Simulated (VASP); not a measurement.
# In2Bi (P6_3/mmc) in VASP: single point with PBEsol

Aim: the single point of In2Bi with PBEsol.

Everything below comes from runs of VASP 6.6.1. Logs are shortened: lines on timing, memory, paths and dates and some standing lists are left out, and cuts for length are marked.

### 1 The cell of the first run

Symmetry: P6_3/mmc, No. 194, hexagonal system. The conventional cell has a = 5.416 Å, b = 5.416 Å, c = 6.577 Å, α = 90.00°, β = 90.00°, γ = 120.00°. Within 4.3 Å of In (site symmetry -3m) lie 8 In at 3.29 to 3.53 Å and 6 Bi at 3.53 Å. Within 4.1 Å of In (site symmetry -6m2) lie 5 Bi at 3.13 to 3.29 Å and 6 In at 3.53 Å. Within 4.1 Å of Bi (site symmetry -6m2) lie 11 In at 3.13 to 3.53 Å.

### 2 Single point, PBEsol

File INCAR:

```
ALGO = Normal
EDIFF = 1E-7
ENCUT = 520
GGA = PS
ISIF = 2
ISMEAR = 0
LASPH = True
LCHARG = False
LREAL = False
LWAVE = False
NBANDS = 50
NELM = 100
PREC = Accurate
SIGMA = 0.1
```

File KPOINTS:

```
k-points
0
Gamma
  9 9 6
```

File POSCAR:

```
In2Bi
1.0
    5.4162900936      0.0000000000      0.0000000000
   -2.7081450468      4.6906448154      0.0000000000
    0.0000000000      0.0000000000      6.5771430306
In Bi
4 2
Direct
    0.0000000000      0.0000000000      0.0000000000
    0.0000000000      0.0000000000      0.5000000000
    0.3333333333      0.6666666667      0.7500000000
    0.6666666667      0.3333333333      0.2500000000
    0.3333333333      0.6666666667      0.2500000000
    0.6666666667      0.3333333333      0.7500000000
```

Potentials or basis: VASP PAW PBE potentials, release 64 (In_d, Bi_d).

Command:

```sh
$ cat potpaw_PBE.64/In_d/POTCAR potpaw_PBE.64/Bi_d/POTCAR > POTCAR
$ mpirun -np 1 vasp_std > vasp.out
```

OUTCAR:

```text
EDIFF = 1E-7
   ENCUT = 520
   GGA = PS
   ISIF = 2
   ISMEAR = 0
   LASPH = True
   LREAL = False
   NELM = 100
   PREC = Accurate

 ion  position               nearest neighbor table
   1  0.000  0.000  0.000-   2 3.29   2 3.29   4 3.53   5 3.53   6 3.53   3 3.53   4 3.53   6 3.53
                             3 3.53   5 3.53   4 3.53   6 3.53   3 3.53   5 3.53
   2  0.000  0.000  0.500-   1 3.29   1 3.29   4 3.53   5 3.53   6 3.53   3 3.53   4 3.53   6 3.53
                             3 3.53   5 3.53   4 3.53   6 3.53   3 3.53   5 3.53
   3  0.333  0.667  0.750-   6 3.13   6 3.13   6 3.13   5 3.29   5 3.29   1 3.53   2 3.53   2 3.53
                             1 3.53   2 3.53   1 3.53
   4  0.667  0.333  0.250-   5 3.13   5 3.13   5 3.13   6 3.29   6 3.29   1 3.53   2 3.53   1 3.53
                             2 3.53   1 3.53   2 3.53
   5  0.333  0.667  0.250-   4 3.13   4 3.13   4 3.13   3 3.29   3 3.29   1 3.53   2 3.53   2 3.53
                             1 3.53   2 3.53   1 3.53
   6  0.667  0.333  0.750-   3 3.13   3 3.13   3 3.13   4 3.29   4 3.29   1 3.53   2 3.53   1 3.53
                             2 3.53   1 3.53   2 3.53

  LATTYP: Found a hexagonal cell.
 ALAT       =     5.4162900936
 C/A-ratio  =     1.2143262117

  Lattice vectors:

 A1 = (   5.4162900936,   0.0000000000,   0.0000000000)
 A2 = (  -2.7081450468,   4.6906448154,   0.0000000000)
 A3 = (   0.0000000000,   0.0000000000,   6.5771430306)

Analysis of symmetry for initial positions (statically):
=====================================================================
 Subroutine PRICEL returns:
 Original cell was already a primitive cell.

 Routine SETGRP: Setting up the symmetry group for a
 hexagonal supercell.

 Subroutine GETGRP returns: Found 24 space group operations
 (whereof 12 operations were pure point group operations)
 out of a pool of 24 trial point group operations.

The static configuration has the point symmetry D_3d.
 The point group associated with its full space group is D_6h.

Analysis of symmetry for dynamics (positions and initial velocities):
=====================================================================
 Subroutine PRICEL returns:
 Original cell was already a primitive cell.

 Routine SETGRP: Setting up the symmetry group for a
 hexagonal supercell.

 Subroutine GETGRP returns: Found 24 space group operations
 (whereof 12 operations were pure point group operations)
 out of a pool of 24 trial point group operations.

The dynamic configuration has the point symmetry D_3d.
 The point group associated with its full space group is D_6h.

[... 109 lines left out ...]
   NSW    =      0    number of steps for IOM
   IBRION =     -1    ionic relax: 0-MD 1-quasi-New 2-CG
   NFREE  =      0    steps in history (QN), initial steepest desc. (CG)
   ISIF   =      2    stress and relaxation
   ISYM   =      2    0-nonsym 1-usesym 2-fastsym
   POTIM  = 0.5000    time-step for ionic-motion
   TEBEG  =    0.0;   TEEND  =   0.0 temperature during run
   PSTRESS=    0.0 pullay stress
   NELECT =      82.0000    total number of electrons
   NUPDOWN=      -1.0000    fix difference up-down
   EMIN   =  10.00;   EMAX   =-10.00  energy-range for DOS
   EFERMI =   0.00;   METHOD = LEGACY
   ISMEAR =     0;   SIGMA  =   0.10  broadening in eV -4-tet -1-fermi 0-gaus
   EFERMI_NEDOS =   21; number of points for ismear=-14 and -15
   IALGO  =     38    algorithm
   IMIX   =      4    mixing-type and parameters
     AMIX     =   0.40;   BMIX     =  1.00
     AMIX_MAG =   1.60;   BMIX_MAG =  1.00
  volume/ion in A,a.u.               =      27.85       187.94
  Fermi-wavevector in a.u.,A,eV,Ry     =   1.291285  2.440175 22.686594  1.667418
  Thomas-Fermi vector in A             =   2.423065
   LORBIT       =      0    0 simple, 1 ext, 2 COOP (PROOUT), +10 PAW based schemes
   GGA     = PS    functional components
   LHFCALC =     F    Hartree Fock is set to
   AEXX    =    0.0000 exact exchange contribution
   IVDW    =     0    specifies the selected vdW correction
   LEPSILON=     F    determine dielectric tensor
   LRPA    =     F    only Hartree local field effects (RPA)
 non-spin polarized calculation
 Gauss-broadening in eV      SIGMA  =   0.10
  energy-cutoff  :      520.00
  volume of cell :      167.10
 maximum number of plane-waves:      4518
   NGX = 21   NGY = 21   NGZ = 25

 number of electron      82.0000018 magnetization

 Free energy of the ion-electron system (eV)
  ---------------------------------------------------
  ext. energy  EPLUGINS =         0.00000000
  ---------------------------------------------------
  free energy    TOTEN  =       -20.52141165 eV

  energy without entropy =      -20.50020653  energy(sigma->0) =      -20.51080909

 E-fermi :   7.3884     XC(G=0): -10.3922

 val. band max:        7.3733866562   @ k =   0.1111   0.0000   0.0000
 cond. band min:       7.3940478836   @ k =   0.2222   0.1111   0.1667
 fundamental gap:      0.0206612274
 Fermi energy:         7.3884357171

 k-point     1 :       0.0000    0.0000    0.0000
  band No.  band energies     occupation
      1     -15.1662      2.00000
      2     -15.1661      2.00000
      3     -15.1658      2.00000
      4     -15.1658      2.00000
      5     -15.1360      2.00000
      6     -15.1340      2.00000
[... 1261 lines left out ...]
     49      12.1552      0.00000
     50      13.1984      0.00000

 [... further k-points ...]

------------------------ aborting loop because EDIFF is reached ----------------------------------------

  FORCE on cell =-STRESS in cart. coord.  units (eV):
  Direction    XX          YY          ZZ          XY          YZ          ZX
  --------------------------------------------------------------------------------------
  -------------------------------------------------------------------------------------
  Total       -0.0421312     -0.0421312     -0.0804821     -0.0000000      0.0000000      0.0000000
  in kB       -0.4039640     -0.4039640     -0.7716811     -0.0000000      0.0000000      0.0000000
  external PRESSURE =      -0.5265364 kB  Pullay stress =       0.0000000 kB

 VOLUME and BASIS-vectors are now :
 -----------------------------------------------------------------------------
  energy-cutoff  :      520.00
  volume of cell :      167.10
      direct lattice vectors                 reciprocal lattice vectors
     5.416290094  0.000000000  0.000000000     0.184628220  0.106595153  0.000000000
    -2.708145047  4.690644815  0.000000000     0.000000000  0.213190305  0.000000000
     0.000000000  0.000000000  6.577143031     0.000000000  0.000000000  0.152041699

 POSITION                                       TOTAL-FORCE (eV/Angst)
 -----------------------------------------------------------------------------------
      0.00000      0.00000      0.00000         0.000000      0.000000      0.000000
      0.00000      0.00000      3.28857         0.000000      0.000000      0.000000
     -0.00000      3.12710      4.93286        -0.000000     -0.000000      0.000000
      2.70815      1.56355      1.64429         0.000000      0.000000      0.000000
     -0.00000      3.12710      1.64429        -0.000000      0.000000      0.000000
      2.70815      1.56355      4.93286         0.000000     -0.000000      0.000000
 -----------------------------------------------------------------------------------
    total drift:                               -0.000000      0.000000     -0.000000

  FREE ENERGIE OF THE ION-ELECTRON SYSTEM (eV)
  ---------------------------------------------------
  free  energy   TOTEN  =       -20.5214116524 eV

  energy  without entropy=      -20.5002065255  energy(sigma->0) =      -20.51080909
```

OSZICAR:

```text
N       E                     dE             d eps       ncg     rms          rms(c)
DAV:   1     0.937299058915E+03    0.93730E+03   -0.39823E+04  4808   0.222E+03
DAV:   2     0.105856800637E+03   -0.83144E+03   -0.81717E+03  4800   0.579E+02
DAV:   3    -0.133763390324E+02   -0.11923E+03   -0.11625E+03  5238   0.234E+02
DAV:   4    -0.203532020260E+02   -0.69769E+01   -0.69021E+01  5590   0.593E+01
DAV:   5    -0.207166254834E+02   -0.36342E+00   -0.36317E+00  7650   0.118E+01    0.441E+00
DAV:   6    -0.205517740774E+02    0.16485E+00   -0.37857E-01  6264   0.636E+00    0.215E+00
DAV:   7    -0.205237074349E+02    0.28067E-01   -0.11713E-01  6306   0.289E+00    0.511E-01
DAV:   8    -0.205216182072E+02    0.20892E-02   -0.12842E-02  6092   0.103E+00    0.175E-01
DAV:   9    -0.205214058883E+02    0.21232E-03   -0.14572E-03  7014   0.294E-01    0.536E-02
DAV:  10    -0.205214112588E+02   -0.53705E-05   -0.17254E-04  6598   0.125E-01    0.298E-02
DAV:  11    -0.205214123744E+02   -0.11156E-05   -0.74366E-06  7292   0.211E-02    0.211E-02
DAV:  12    -0.205214112772E+02    0.10973E-05   -0.11736E-06  5810   0.101E-02    0.289E-03
DAV:  13    -0.205214116580E+02   -0.38080E-06   -0.49679E-07  4664   0.635E-03    0.234E-03
DAV:  14    -0.205214116524E+02    0.55188E-08   -0.53881E-08  2820   0.250E-03
   1 F= -.20521412E+02 E0= -.20510809E+02  d E =-.212051E-01
```

stdout:

```text
POSCAR found type information on POSCAR InBi
 POSCAR found :  2 types and       6 ions
 scaLAPACK will be used
 -----------------------------------------------------------------------------
|                                                                             |
|                                                                             |
|     You enforced a specific xc type in the INCAR file but a different       |
|     I HOPE YOU KNOW WHAT YOU ARE DOING!                                     |
|                                                                             |
 -----------------------------------------------------------------------------

 LDA part: xc-table for (Slater+PW92), standard interpolation
 POSCAR, INCAR and KPOINTS ok, starting setup
 FFT: planning ... GRIDC
 FFT: planning ... GRID_SOFT
 FFT: planning ... GRID
 WAVECAR not read
 entering main loop
```

It took 5.2 min on 1 thread of AMD EPYC 7R13 (Zen 3), shared host; peak memory 0.43 GiB.

What came out:

```yaml
Free_energy: -20.5214 eV
Pressure: -0.1 GPa
Band_gap_on_the_k_mesh: zero (bands 41 and 42 overlap by 1.82 eV)
```

Caveat: the PAW data sets were made with another functional, which shifts forces and pressure a little; spin-orbit coupling is left out, which moves the levels of the heavy elements.
